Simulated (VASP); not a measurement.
# MgRh (P4mm) in VASP: further runs, part 2 of 2

VASP 6.6.1.

### Step 5. Single point, PBEsol (all Mg atoms moved +0.125 Å, as atom 1 along Cartesian [0 0 1])

Contents of INCAR:

```
SYSTEM = MgRh
PREC = Accurate
ENCUT = 520
EDIFF = 1E-7
ISMEAR = 0
SIGMA = 0.15
LREAL = .False.
LASPH = .True.
NELM = 80
ALGO = Fast
ISIF = 2
LWAVE = .False.
LCHARG = .False.
GGA = PS
NBANDS = 16
```

Contents of KPOINTS:

```
Automatic mesh
0
Gamma
  16 16 16
  0 0 0
```

Contents of POSCAR:

```
MgRh
1.0
    3.0992000000      0.0000000000      0.0000000000
    0.0000000000      3.0992000000      0.0000000000
    0.0000000000      0.0000000000      3.0992000000
Mg Rh
1 1
Direct
    0.0000000000      0.0000000000      0.0403329892
    0.5000000000      0.5000000000      0.5000000000
```

Potentials or basis: VASP PAW PBE potentials, release 64 (Mg, Rh_pv).

Run with:

```sh
$ cat potpaw_PBE.64/Mg/POTCAR potpaw_PBE.64/Rh_pv/POTCAR > POTCAR
$ mpirun -np 1 vasp_std > vasp.out
```

OUTCAR:

```text
SYSTEM = MgRh
   PREC = Accurate
   ENCUT = 520
   EDIFF = 1E-7
   ISMEAR = 0
   LREAL = .False.
   LASPH = .True.
   NELM = 80
   ISIF = 2
   GGA = PS

 ion  position               nearest neighbor table
   1  0.000  0.000  0.040-   2 2.61   2 2.61   2 2.61   2 2.61   2 2.76   2 2.76   2 2.76   2 2.76

   2  0.500  0.500  0.500-   1 2.61   1 2.61   1 2.61   1 2.61   1 2.76   1 2.76   1 2.76   1 2.76

  LATTYP: Found a simple cubic cell.
 ALAT       =     3.0992000000

  Lattice vectors:

 A1 = (   3.0992000000,   0.0000000000,   0.0000000000)
 A2 = (   0.0000000000,   3.0992000000,   0.0000000000)
 A3 = (   0.0000000000,   0.0000000000,   3.0992000000)

Analysis of symmetry for initial positions (statically):
=====================================================================
 Subroutine PRICEL returns:
 Original cell was already a primitive cell.

 Routine SETGRP: Setting up the symmetry group for a
 simple cubic supercell.

 Subroutine GETGRP returns: Found  8 space group operations
 (whereof  8 operations were pure point group operations)
 out of a pool of 48 trial point group operations.

The static configuration has the point symmetry C_4v.

Analysis of symmetry for dynamics (positions and initial velocities):
=====================================================================
 Subroutine PRICEL returns:
 Original cell was already a primitive cell.

 Routine SETGRP: Setting up the symmetry group for a
 simple cubic supercell.

 Subroutine GETGRP returns: Found  8 space group operations
 (whereof  8 operations were pure point group operations)
 out of a pool of 48 trial point group operations.

The dynamic configuration has the point symmetry C_4v.

 Subroutine INISYM returns: Found  8 space group operations
 (whereof  8 operations are pure point group operations),
 and found     1 'primitive' translations

----------------------------------------------------------------------------------------

                                     Primitive cell

[... 112 lines left out ...]
  Fermi-wavevector in a.u.,A,eV,Ry     =   1.358235  2.566692 25.100054  1.844802
  Thomas-Fermi vector in A             =   2.485085
   LORBIT       =      0    0 simple, 1 ext, 2 COOP (PROOUT), +10 PAW based schemes
   GGA     = PS    functional components
   LHFCALC =     F    Hartree Fock is set to
   AEXX    =    0.0000 exact exchange contribution
   IVDW    =     0    specifies the selected vdW correction
   LEPSILON=     F    determine dielectric tensor
   LRPA    =     F    only Hartree local field effects (RPA)
 non-spin polarized calculation
 RMM-DIIS sequential band-by-band and
 Gauss-broadening in eV      SIGMA  =   0.15
  energy-cutoff  :      520.00
  volume of cell :       29.77
 maximum number of plane-waves:       840
 NGX is ok and might be reduce to    24
   NGX = 11   NGY = 11   NGZ = 11

 number of electron      17.0000011 magnetization

 Free energy of the ion-electron system (eV)
  ---------------------------------------------------
  ext. energy  EPLUGINS =         0.00000000
  ---------------------------------------------------
  free energy    TOTEN  =       -10.59204467 eV

  energy without entropy =      -10.57662914  energy(sigma->0) =      -10.58433691

 E-fermi :   6.5953     XC(G=0): -11.8100

 val. band max:        6.5951240918   @ k =   0.5000   0.2500   0.0625
 cond. band min:       6.5980736745   @ k =   0.3750   0.4375   0.4375
 fundamental gap:      0.0029495828
 Fermi energy:         6.5953381026

 k-point     1 :       0.0000    0.0000    0.0000
  band No.  band energies     occupation
      1     -38.5129      2.00000
      2     -38.5129      2.00000
      3     -38.5090      2.00000
      4      -0.4024      2.00000
      5       3.6811      2.00000
      6       3.6961      2.00000
[... 433 lines left out ...]
      3     -38.5103      2.00000
      4       0.2714      2.00000
      5       3.8601      2.00000
      6       3.9706      2.00000
[... 8 lines left out ...]
     15      24.6498      0.00000
     16      25.3372      0.00000

 [... further k-points ...]

------------------------ aborting loop because EDIFF is reached ----------------------------------------

  FORCE on cell =-STRESS in cart. coord.  units (eV):
  Direction    XX          YY          ZZ          XY          YZ          ZX
  --------------------------------------------------------------------------------------
  -------------------------------------------------------------------------------------
  Total       -0.1700003     -0.1700003     -0.3191825      0.0000000      0.0000000      0.0000000
  in kB       -9.1497973     -9.1497973    -17.1791163      0.0000000      0.0000000      0.0000000
  external PRESSURE =     -11.8262370 kB  Pullay stress =       0.0000000 kB

 VOLUME and BASIS-vectors are now :
 -----------------------------------------------------------------------------
  energy-cutoff  :      520.00
  volume of cell :       29.77
      direct lattice vectors                 reciprocal lattice vectors
     3.099200000  0.000000000  0.000000000     0.322663913  0.000000000  0.000000000
     0.000000000  3.099200000  0.000000000     0.000000000  0.322663913  0.000000000
     0.000000000  0.000000000  3.099200000     0.000000000  0.000000000  0.322663913

 POSITION                                       TOTAL-FORCE (eV/Angst)
 -----------------------------------------------------------------------------------
      0.00000      0.00000      0.12500         0.000000     -0.000000     -0.704871
      1.54960      1.54960      1.54960        -0.000000      0.000000      0.704871
 -----------------------------------------------------------------------------------
    total drift:                                0.000000     -0.000000     -0.000096

  FREE ENERGIE OF THE ION-ELECTRON SYSTEM (eV)
  ---------------------------------------------------
  free  energy   TOTEN  =       -10.5920446733 eV

  energy  without entropy=      -10.5766291447  energy(sigma->0) =      -10.58433691
```

stdout:

```text
POSCAR found type information on POSCAR MgRh
 POSCAR found :  2 types and       2 ions
 scaLAPACK will be used
 -----------------------------------------------------------------------------
|                                                                             |
|                                                                             |
|     You enforced a specific xc type in the INCAR file but a different       |
|     I HOPE YOU KNOW WHAT YOU ARE DOING!                                     |
|                                                                             |
 -----------------------------------------------------------------------------

 LDA part: xc-table for (Slater+PW92), standard interpolation
 POSCAR, INCAR and KPOINTS ok, starting setup
 FFT: planning ... GRIDC
 FFT: planning ... GRID_SOFT
 FFT: planning ... GRID
 WAVECAR not read
 entering main loop
```

Wall time 57 s (1 thread of Intel Xeon 6975P-C (Granite Rapids), shared host); peak memory 0.3 GiB.

What came out:

* Free energy: -10.5920 eV
* Pressure: -1.2 GPa
* Largest force: 0.705 eV/Å
* Band gap on the k mesh: zero (an odd number of electrons rules out a gap without spin polarisation)

Forces on the atoms (eV/Å):
```
Mg   0.000  0.000 -0.705
Rh   0.000  0.000  0.705
```

Stress tensor (GPa, compression positive):
```
-0.91  0.00  0.00
 0.00 -0.91  0.00
 0.00  0.00 -1.72
```

Levels at points of the mesh, in eV from the Fermi level:
```csv
k point,band 5,band 6,band 7,band 8,band 9,band 10,band 11,band 12,band 13,band 14
"(0.00, 0.00, 0.00)",-2.91,-2.90,-0.19,-0.18,-0.18,8.29,8.33,8.33,11.49,11.54
"(0.50, 0.00, 0.00)",-2.58,-2.41,-1.24,-1.22,-0.04,1.70,9.28,11.75,11.80,14.53
"(0.00, 0.00, 0.50)",-2.58,-2.42,-1.22,-1.22,-0.05,1.71,9.28,11.73,11.73,15.13
"(0.50, 0.50, 0.00)",-2.52,-1.07,-1.07,0.69,0.71,0.71,4.54,7.35,14.62,15.04
"(0.00, 0.50, 0.50)",-2.55,-1.08,-1.07,0.68,0.70,0.72,4.56,7.36,14.52,15.20
"(0.50, 0.50, 0.50)",-3.09,-3.09,0.75,0.75,4.56,4.56,4.59,7.37,9.18,9.18
```

Caveat: the cell differs from its parent crystal (all Mg atoms moved +0.125 Å, as atom 1 along Cartesian [0 0 1]); the PAW data sets were made with another functional, which shifts forces and pressure a little.

### Step 6. Summary

| cell | further INCAR settings | gap on the mesh (eV) | pressure (GPa) | largest force (eV/Å) |
| --- | --- | --- | --- | --- |
| as given, atomic positions A | ALGO = Fast; EDIFF = 1e-06; NBANDS = 16 | none | 7.9 | 2.63 |
| as given, atomic positions B | ALGO = Fast; EDIFF = 1e-06; NBANDS = 16 | none | 3.9 | 2.05 |
| as given, atomic positions C | ALGO = Fast; EDIFF = 1e-06; NBANDS = 16 | none | 0.8 | 1.39 |
| as given, atomic positions D | ALGO = Fast; EDIFF = 1e-07; NBANDS = 16 | none | -1.2 | 0.70 |

Alike in all rows: task single point; level PBEsol; potentials or basis VASP PAW PBE potentials, release 64 (Mg, Rh_pv); no spin polarisation; k mesh 16 × 16 × 16; cutoff (eV) 520; smearing gaussian 0.15 eV.

Caveats: the PAW data sets were made with another functional, which shifts forces and pressure a little; the cell stands under pressure (at least some runs).

Total energies depend on the potentials used, so only differences within one code and one set of settings carry meaning.
